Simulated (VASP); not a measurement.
# A point defect in PtSe2 (Sudovikovite), part 4 of 4

Wanted: what a point defect costs in PtSe2 (Sudovikovite) and how the lattice relaxes round it. The start is a cell from a database of measured crystal structures.

VASP 6.6.1, plane waves and PAW; the level of theory is named at each step.

So far. Step 4 (Relax the host again, on a new basis): The start already met the threshold, so nothing moved. Step 6 (The supercell without the defect): The perfect cell has a gap of 0.50 eV on this mesh, with its valence-band top at 4.104 eV, and only the neutral defect is run.

The database entry behind the starting cell has ideal inner coordinates that were not refined, so it need not match the best structure at ambient conditions.

## 7. Reference Na

This step: PBE; plane waves and PAW (Na) (VASP 6.6.1).

System of this step: Na. It takes space group Im-3m (No. 229, cubic). Conventional cell: a = 4.230 Å, b = 4.230 Å, c = 4.230 Å, α = 90.00°, β = 90.00°, γ = 90.00°. Nearest to Na lie 8 Na at 3.66 Å.

The reference for Na is its crystal, relaxed at the cutoff of the large cell.

Input file INCAR:

```
SYSTEM = Na
PREC = Normal
ENCUT = 300
EDIFF = 1E-05
NELM = 120
ISMEAR = 1
SIGMA = 0.1
LREAL = Auto
ALGO = Fast
GGA = PE
NBANDS = 6
LORBIT = 11
LWAVE = .FALSE.
LCHARG = .FALSE.
KPAR = 4
LASPH = .TRUE.
IBRION = 2
NSW = 25
ISIF = 3
EDIFFG = -0.02
POTIM = 0.4
```

Input file POSCAR:

```
Na
1.0
   -2.1150000000      2.1150000000      2.1150000000
    2.1150000000     -2.1150000000      2.1150000000
    2.1150000000      2.1150000000     -2.1150000000
Na
1
Direct
    0.0000000000      0.0000000000      0.0000000000
```

Input file KPOINTS:

```
Automatic mesh
0
Gamma
9 9 9
0 0 0
```

Potentials, in the order of the species: Na (PBE family, release 64).

Run with:

```bash
> mpirun -np 4 vasp_std
```

Output:

```text
[banner, memory and clock lines left out]
running    4 mpi-ranks, on    1 nodes
 distrk:  each k-point on    1 cores,    4 groups
 distr:  one band on    1 cores,    1 groups

 POSCAR found type information on POSCAR Na
 POSCAR found :  1 types and       1 ions
|                                                                             |
|               ----> ADVICE to this user running VASP <----                  |
|                                                                             |
|     You have a (more or less) 'small supercell' and for smaller cells       |
|     it is recommended to use the reciprocal-space projection scheme!        |
|     The real-space optimization is not efficient for small cells and it     |
|     is also less accurate ...                                               |
|     Therefore, set LREAL=.FALSE. in the INCAR file.                         |
|                                                                             |

 LDA part: xc-table for (Slater+PW92), standard interpolation
 POSCAR, INCAR and KPOINTS ok, starting setup
 FFT: planning ... GRIDC
 FFT: planning ... GRID_SOFT
 FFT: planning ... GRID
 WAVECAR not read
 entering main loop
       N       E                     dE             d eps       ncg     rms          rms(c)
DAV:   1    -0.112024650282E+01   -0.11202E+01   -0.77635E+01   420   0.260E+01
DAV:   2    -0.131045095797E+01   -0.19020E+00   -0.18779E+00   564   0.465E+00
DAV:   3    -0.131108405705E+01   -0.63310E-03   -0.63310E-03   546   0.310E-01
DAV:   4    -0.131108686595E+01   -0.28089E-05   -0.28089E-05   564   0.144E-02
DAV:   5    -0.131108686715E+01   -0.12062E-08   -0.12436E-08   510   0.341E-04    0.205E-01
RMM:   6    -0.131107654659E+01    0.10321E-04   -0.39689E-05   420   0.298E-02    0.138E-01
RMM:   7    -0.131086812523E+01    0.20842E-03   -0.10882E-04   420   0.543E-02    0.795E-03
RMM:   8    -0.131086450084E+01    0.36244E-05   -0.12476E-06   327   0.442E-03
   1 F= -.13108645E+01 E0= -.13107943E+01  d E =-.131086E+01
 curvature:   0.00 expect dE= 0.000E+00 dE for cont linesearch  0.000E+00
 trial: gam= 0.00000 g(F)=  0.147E-64 g(S)=  0.293E-03 ort = 0.000E+00 (trialstep = 0.100E+01)
 search vector abs. value=  0.293E-03
 bond charge predicted
       N       E                     dE             d eps       ncg     rms          rms(c)
DAV:   1    -0.131112340893E+01   -0.25528E-03   -0.14011E-04   516   0.368E-02    0.233E-03
RMM:   2    -0.131112361310E+01   -0.20417E-06   -0.11253E-06   203   0.432E-03
   2 F= -.13111236E+01 E0= -.13110529E+01  d E =-.259112E-03
 ZBRENT: can't locate minimum, use default step
 trial-energy change:   -0.000259  1 .order   -0.000262   -0.000293   -0.000231
 step:   4.0000(harm=  4.7161)  dis= 0.00000  next Energy=    -1.311556 (dE=-0.691E-03)
 bond charge predicted
       N       E                     dE             d eps       ncg     rms          rms(c)
DAV:   1    -0.131155450453E+01   -0.43110E-03   -0.14066E-03   468   0.119E-01    0.704E-03
RMM:   2    -0.131155660043E+01   -0.20959E-05   -0.19628E-05   340   0.181E-02
   3 F= -.13115566E+01 E0= -.13114845E+01  d E =-.692100E-03
 curvature:  -2.27 expect dE=-0.261E-04 dE for cont linesearch -0.261E-04
 trial: gam=-0.15878 g(F)=  0.403E-65 g(S)=  0.115E-04 ort = 0.581E-04 (trialstep = 0.160E+01)
 search vector abs. value=  0.450E-06
 reached required accuracy - stopping structural energy minimisation
```

The job ended after 1.4 s (4 MPI ranks of Intel Xeon 6975P-C (Granite Rapids), shared host; peak memory 0.39 GiB; 3.4 s of CPU time).

Parts of OUTCAR (step 7):

```text
   k-points           NKPTS =     35   k-points in BZ     NKDIM =     35   number of bands    NBANDS=      6

   ENCUT  =  300.0 eV  22.05 Ry    4.70 a.u.   5.17  5.17  5.17*2*pi/ulx,y,z

   NELECT =       1.0000    total number of electrons

 E-fermi :   0.5309

 k-point     1 :       0.0000    0.0000    0.0000
  band No.  band energies     occupation
      1      -2.6959      2.00000
      2      12.3375      0.00000
      3      12.3375      0.00000
      4      12.3375      0.00000
      5      13.3388      0.00000
      6      13.3388      0.00000

  Total       -0.0099628     -0.0099628     -0.0099628      0.0000000     -0.0000000      0.0000000
  in kB       -0.4317780     -0.4317780     -0.4317780      0.0000000     -0.0000000      0.0000000
  external PRESSURE =      -0.4317780 kB  Pullay stress =       0.0000000 kB

 POSITION                                       TOTAL-FORCE (eV/Angst)
 -----------------------------------------------------------------------------------
     -0.00000      0.00000      0.00000        -0.000000     -0.000000     -0.000000
 -----------------------------------------------------------------------------------
    total drift:                                0.000000     -0.000000     -0.000000

  FREE ENERGIE OF THE ION-ELECTRON SYSTEM (eV)
  ---------------------------------------------------
  free  energy   TOTEN  =        -1.3115566004 eV

  energy  without entropy=       -1.3113402452  energy(sigma->0) =       -1.31148448

[... 1 part as in an earlier step ...]

[... 15 further parts left out ...]
```

CONTCAR:

```
Na
   1.00000000000000
    -2.0985684542383796    2.0985684542383796    2.0985684542383796
     2.0985684542383796   -2.0985684542383796    2.0985684542383796
     2.0985684542383796    2.0985684542383796   -2.0985684542383796
  Na
     1
Direct
     0.0000000000000000    0.0000000000000000    0.0000000000000000
```

This run has no spin polarisation. Its electron count is odd, so without a moment it is a metal by construction. The k-mesh is coarse for a metal. The data set Na keeps the semicore shell frozen, which is cheaper and a little less accurate. The run keeps the 48 symmetry operations of its start, so it cannot find a distortion of lower symmetry.

The steps of the relaxation:

```csv
step,energy less that of the first step (eV),largest force (eV/Å),pressure (GPa),volume (Å³)
1,0.0000,0.0000,-0.21,37.84
2,-0.0003,0.0000,-0.17,37.62
3,-0.0007,0.0000,-0.04,36.97
```

```
conventional cell, symmetrised  before  after  change
                         a (Å)   4.230  4.197  -0.8 %
                         b (Å)   4.230  4.197  -0.8 %
                         c (Å)   4.230  4.197  -0.8 %
              volume (Å³/atom)   37.84  36.97  -2.3 %
```

Final coordinates:

```
Na
1.0
    -2.09857    2.09857    2.09857
     2.09857   -2.09857    2.09857
     2.09857    2.09857   -2.09857
Na
1
Direct
  0.00000 0.00000 0.00000
```

This step gave:

| Property | Result |
| --- | --- |
| electronic cycles | 12 |
| electrons | 1 |
| free energy (TOTEN) | -1.312 eV |
| energy at zero smearing | -1.311 eV |
| Fermi energy | 0.5309 eV |
| labelled metallic, from the levels on this mesh | yes |

The run ended after 3 ionic steps, 0.001 eV below its first step, once forces and stress met EDIFFG = -0.02.

Energy at zero smearing: -1.31148 eV.

## 8. Reference Pt

This step: PBE; plane waves and PAW (Pt) (VASP 6.6.1).

System of this step: Pt. Symmetry: Fm-3m, No. 225, cubic system. The conventional cell has a = 3.920 Å, b = 3.920 Å, c = 3.920 Å, α = 90.00°, β = 90.00°, γ = 90.00°. Pt has 12 Pt at 2.77 Å nearest.

The reference for Pt is its crystal, relaxed at the cutoff of the large cell.

Changes to INCAR since step 7:

```diff
@@ -1,2 +1,2 @@
-SYSTEM = Na
+SYSTEM = Pt
 PREC = Normal
@@ -10,3 +10,4 @@
 GGA = PE
-NBANDS = 6
+NBANDS = 11
+LASPH = .TRUE.
 LORBIT = 11
@@ -15,3 +16,2 @@
 KPAR = 4
-LASPH = .TRUE.
 IBRION = 2
```

Input file POSCAR:

```
Pt
1.0
    0.0000000000      1.9600000000      1.9600000000
    1.9600000000      0.0000000000      1.9600000000
    1.9600000000      1.9600000000      0.0000000000
Pt
1
Direct
    0.0000000000      0.0000000000      0.0000000000
```

Input file KPOINTS:

```
Automatic mesh
0
Gamma
12 12 12
0 0 0
```

Potentials, in the order of the species: Pt (PBE family, release 64).

Run with:

```bash
> mpirun -np 4 vasp_std
```

Output:

```text
[banner, memory and clock lines left out]
running    4 mpi-ranks, on    1 nodes
[...]
[... a notice as in an earlier step ...]

 LDA part: xc-table for (Slater+PW92), standard interpolation
 POSCAR, INCAR and KPOINTS ok, starting setup
[...]
entering main loop
       N       E                     dE             d eps       ncg     rms          rms(c)
DAV:   1     0.201868102241E+02    0.20187E+02   -0.37680E+03  1904   0.512E+02
DAV:   2    -0.617783862881E+01   -0.26365E+02   -0.25527E+02  1848   0.126E+02
DAV:   3    -0.645355789998E+01   -0.27572E+00   -0.27548E+00  1841   0.120E+01
DAV:   4    -0.645462269280E+01   -0.10648E-02   -0.10647E-02  1818   0.867E-01
[...]
RMM:   9    -0.608775657628E+01    0.60482E-03   -0.11761E-03  1584   0.284E-01    0.420E-02
RMM:  10    -0.608777221002E+01   -0.15634E-04   -0.14857E-04  1526   0.829E-02    0.303E-02
RMM:  11    -0.608777050316E+01    0.17069E-05   -0.10321E-05  1205   0.236E-02
   1 F= -.60877705E+01 E0= -.60870279E+01  d E =-.608777E+01
[... from here on, the cycles between the ionic steps are left out ...]
   2 F= -.60528561E+01 E0= -.60522008E+01  d E =0.349144E-01
   3 F= -.61036432E+01 E0= -.61029402E+01  d E =-.158727E-01
   5 F= -.61036525E+01 E0= -.61029507E+01  d E =-.158820E-01
   7 F= -.61034860E+01 E0= -.61027819E+01  d E =0.166452E-03
   9 F= -.61036673E+01 E0= -.61029650E+01  d E =-.147701E-04
  11 F= -.61036770E+01 E0= -.61029746E+01  d E =-.244670E-04
  13 F= -.61036807E+01 E0= -.61029787E+01  d E =-.282141E-04
  15 F= -.61036824E+01 E0= -.61029802E+01  d E =-.298527E-04
  17 F= -.61035345E+01 E0= -.61028338E+01  d E =0.147893E-03
  19 F= -.61036636E+01 E0= -.61029613E+01  d E =0.187900E-04
  21 F= -.61036795E+01 E0= -.61029774E+01  d E =0.284158E-05
  23 F= -.61036823E+01 E0= -.61029802E+01  d E =0.350076E-07
  24 F= -.61036826E+01 E0= -.61029805E+01  d E =-.228248E-06
  25 F= -.61036825E+01 E0= -.61029804E+01  d E =-.177516E-06
[...]
opt :   0.0005  next Energy=    -6.103683 (dE=-0.260E-06)
```

It took 10 s on 4 MPI ranks; peak memory 0.41 GiB.

OUTCAR, selected parts (step 8):

```text
 k-point     1 :       0.0000    0.0000    0.0000
  band No.  band energies     occupation
    ...
      2       7.0670      2.00000
      3       7.0670      2.00000
      4       7.0670      2.00000
      5       9.1091      2.00000
      6       9.1091      2.00000
      7      25.3668      0.00000
      8      30.1460      0.00000
      9      30.1460      0.00000
     10      30.1460      0.00000
     11      35.3717      0.00000

  Total       -0.0840865     -0.0840865     -0.0840865     -0.0000000      0.0000000      0.0000000
  in kB       -8.6430627     -8.6430627     -8.6430627     -0.0000000      0.0000000      0.0000000
  external PRESSURE =      -8.6430627 kB  Pullay stress =       0.0000000 kB

 POSITION                                       TOTAL-FORCE (eV/Angst)
 -----------------------------------------------------------------------------------
      0.00000      0.00000      0.00000        -0.000000     -0.000000     -0.000000
 -----------------------------------------------------------------------------------
    total drift:                               -0.000000      0.000000     -0.000000

  FREE ENERGIE OF THE ION-ELECTRON SYSTEM (eV)
  ---------------------------------------------------
  free  energy   TOTEN  =        -6.1036825315 eV

  energy  without entropy=       -6.1015762435  energy(sigma->0) =       -6.10298044

[... 2 parts as in an earlier step ...]

[... 17 further parts left out ...]
[key lines of the parts left out:]
E-fermi :  10.6659
```

CONTCAR:

```
Pt
   1.00000000000000
     0.0000000000000000    1.9826516798069267    1.9826516798069267
     1.9826516798069267    0.0000000000000000    1.9826516798069267
     1.9826516798069267    1.9826516798069267    0.0000000000000000
  Pt
     1
Direct
     0.0000000000000000    0.0000000000000000    0.0000000000000000
```

Step by step (22 of 25):

```
step  energy less that of the first step (eV)  largest force (eV/Å)  pressure (GPa)  volume (Å³)
   1                                   0.0000                0.0000            9.37        15.06
   2                                   0.0349                0.0000          -13.40        16.65
   3                                  -0.0159                0.0000            0.53        15.58
   4                                  -0.0157                0.0000           -1.28        15.62
   6                                  -0.0143                0.0000            2.87        15.44
   7                                  -0.0157                0.0000            1.34        15.55
   8                                  -0.0159                0.0000            0.86        15.58
   9                                  -0.0159                0.0000            0.75        15.58
  10                                  -0.0159                0.0000           -0.76        15.59
  11                                  -0.0159                0.0000            0.67        15.59
  12                                  -0.0159                0.0000            0.75        15.59
  14                                  -0.0159                0.0000           -0.90        15.59
  15                                  -0.0159                0.0000            0.71        15.59
  16                                  -0.0151                0.0000           -1.96        15.67
  17                                  -0.0158                0.0000           -1.28        15.61
  18                                  -0.0159                0.0000           -0.97        15.60
  19                                  -0.0159                0.0000           -1.05        15.59
  20                                  -0.0159                0.0000           -0.94        15.59
  22                                  -0.0159                0.0000           -0.89        15.59
  23                                  -0.0159                0.0000           -0.87        15.59
  24                                  -0.0159                0.0000            0.71        15.59
  25                                  -0.0159                0.0000           -0.86        15.59
```

```csv
"conventional cell, symmetrised",before,after,change
a (Å),3.920,3.965,+1.2 %
b (Å),3.920,3.965,+1.2 %
c (Å),3.920,3.965,+1.2 %
volume (Å³/atom),15.06,15.59,+3.5 %
```

The relaxed structure:

```cif
data_structure
_symmetry_space_group_name_H-M 'P 1'
_symmetry_Int_Tables_number 1
_cell_length_a 2.8039
_cell_length_b 2.8039
_cell_length_c 2.8039
_cell_angle_alpha 60.000
_cell_angle_beta 60.000
_cell_angle_gamma 60.000
_cell_volume 15.59
loop_
_atom_site_label
_atom_site_type_symbol
_atom_site_fract_x
_atom_site_fract_y
_atom_site_fract_z
_atom_site_occupancy
Pt1 Pt 0.00000 0.00000 0.00000 1
```

The run used up its steps with its stress still over the threshold, while the forces vanish, so it is continued.

## 9. Going on with the relaxation

The reference for Pt is its crystal, relaxed at the cutoff of the large cell.

Changes to INCAR since step 8:

```diff
@@ -16,3 +16,3 @@
 KPAR = 4
-IBRION = 2
+IBRION = 1
 NSW = 25
@@ -20,2 +20,2 @@
 EDIFFG = -0.02
-POTIM = 0.4
+POTIM = 0.3
```

Input file POSCAR:

```
Pt
1.0
    0.0000000000      1.9826516798      1.9826516798
    1.9826516798      0.0000000000      1.9826516798
    1.9826516798      1.9826516798      0.0000000000
Pt
1
Direct
    0.0000000000      0.0000000000      0.0000000000
```

KPOINTS is that of step 8.

Run with:

```bash
> mpirun -np 4 vasp_std
```

Output:

```text
[... set-up lines as in an earlier step ...]
 entering main loop
       N       E                     dE             d eps       ncg     rms          rms(c)
DAV:   1     0.192882920399E+02    0.19288E+02   -0.37769E+03  1875   0.510E+02
DAV:   2    -0.620432240104E+01   -0.25493E+02   -0.24364E+02  1833   0.125E+02
DAV:   3    -0.647634064724E+01   -0.27202E+00   -0.27183E+00  1833   0.116E+01
DAV:   4    -0.647743178561E+01   -0.10911E-02   -0.10911E-02  1833   0.869E-01
[...]
RMM:   9    -0.610624954225E+01    0.21845E-03   -0.66228E-04  1584   0.211E-01    0.422E-02
RMM:  10    -0.610626405396E+01   -0.14512E-04   -0.10986E-04  1460   0.700E-02    0.523E-02
RMM:  11    -0.610626420151E+01   -0.14755E-06   -0.13141E-05  1241   0.246E-02
   1 F= -.61062642E+01 E0= -.61055621E+01  d E =-.610626E+01
[... from here on, the cycles between the ionic steps are left out ...]
   2 F= -.61051350E+01 E0= -.61044238E+01  d E =0.112922E-02
   3 F= -.61060878E+01 E0= -.61053833E+01  d E =-.952812E-03
   5 F= -.61062527E+01 E0= -.61055504E+01  d E =-.454100E-03
   7 F= -.61060861E+01 E0= -.61053815E+01  d E =-.696159E-03
   9 F= -.61062578E+01 E0= -.61055554E+01  d E =-.446444E-03
  11 F= -.61060849E+01 E0= -.61053803E+01  d E =-.688665E-03
  13 F= -.61062582E+01 E0= -.61055559E+01  d E =-.446701E-03
  15 F= -.61060847E+01 E0= -.61053801E+01  d E =-.688331E-03
  17 F= -.61062583E+01 E0= -.61055560E+01  d E =-.446754E-03
  19 F= -.61060847E+01 E0= -.61053801E+01  d E =-.688344E-03
  21 F= -.61062583E+01 E0= -.61055560E+01  d E =-.446770E-03
  23 F= -.61060847E+01 E0= -.61053801E+01  d E =-.688345E-03
  24 F= -.61058115E+01 E0= -.61051130E+01  d E =0.273151E-03
  25 F= -.61062583E+01 E0= -.61055560E+01  d E =-.446774E-03
 BRION: g(F)=  0.108E-63 g(S)=  0.100E-02 retain N=  1 mean eig= 0.73
 eig:   0.730
```

It took 13 s on 4 MPI ranks; peak memory 0.4 GiB.

Parts of OUTCAR (step 9):

```text
 k-point     1 :       0.0000    0.0000    0.0000
  band No.  band energies     occupation
    ...
      2       7.0660      2.00000
      3       7.0660      2.00000
      4       7.0660      2.00000
      5       9.1078      2.00000
      6       9.1078      2.00000
      7      25.3661      0.00000
      8      30.1450      0.00000
      9      30.1450      0.00000
     10      30.1450      0.00000
     11      35.3699      0.00000

  Total       -0.1075421     -0.1075421     -0.1075421      0.0000000     -0.0000000     -0.0000000
  in kB      -11.0532972    -11.0532972    -11.0532972      0.0000000     -0.0000000     -0.0000000
  external PRESSURE =     -11.0532972 kB  Pullay stress =       0.0000000 kB

 POSITION                                       TOTAL-FORCE (eV/Angst)
 -----------------------------------------------------------------------------------
     -0.00000      0.00000     -0.00000         0.000000     -0.000000      0.000000
 -----------------------------------------------------------------------------------
    total drift:                               -0.000000      0.000000     -0.000000

  FREE ENERGIE OF THE ION-ELECTRON SYSTEM (eV)
  ---------------------------------------------------
  free  energy   TOTEN  =        -6.1062583105 eV

  energy  without entropy=       -6.1041513508  energy(sigma->0) =       -6.10555599

[... 5 parts as in an earlier step ...]

[... 14 further parts left out ...]
[key lines of the parts left out:]
E-fermi :  10.6641
```

The relaxation used up its NSW steps before forces and stress met EDIFFG.

## 10. Outcome

| Property | Result |
| --- | --- |
| result | none |

**Reading.** The session ends without its result: «reference Pt» used up its steps.

[Lines on the potential files, build, host, timing and source positions are cut from VASP's logs without a mark.]

[Logs are printed without paths, hosts, clocks, repeated set-up lines and the standing remarks that a program may print on its own settings, such as how far it seeks lower states.]

[Hosts, paths, dates, database ids (printed as entryN), source tags and the programs' standing remarks are cut or masked in the printed files.]

[In band tables of VASP the shares of atoms and orbitals are scaled to a sum of 1 inside the atoms' spheres.]

[Runs that stopped without an error message from VASP are left out.]
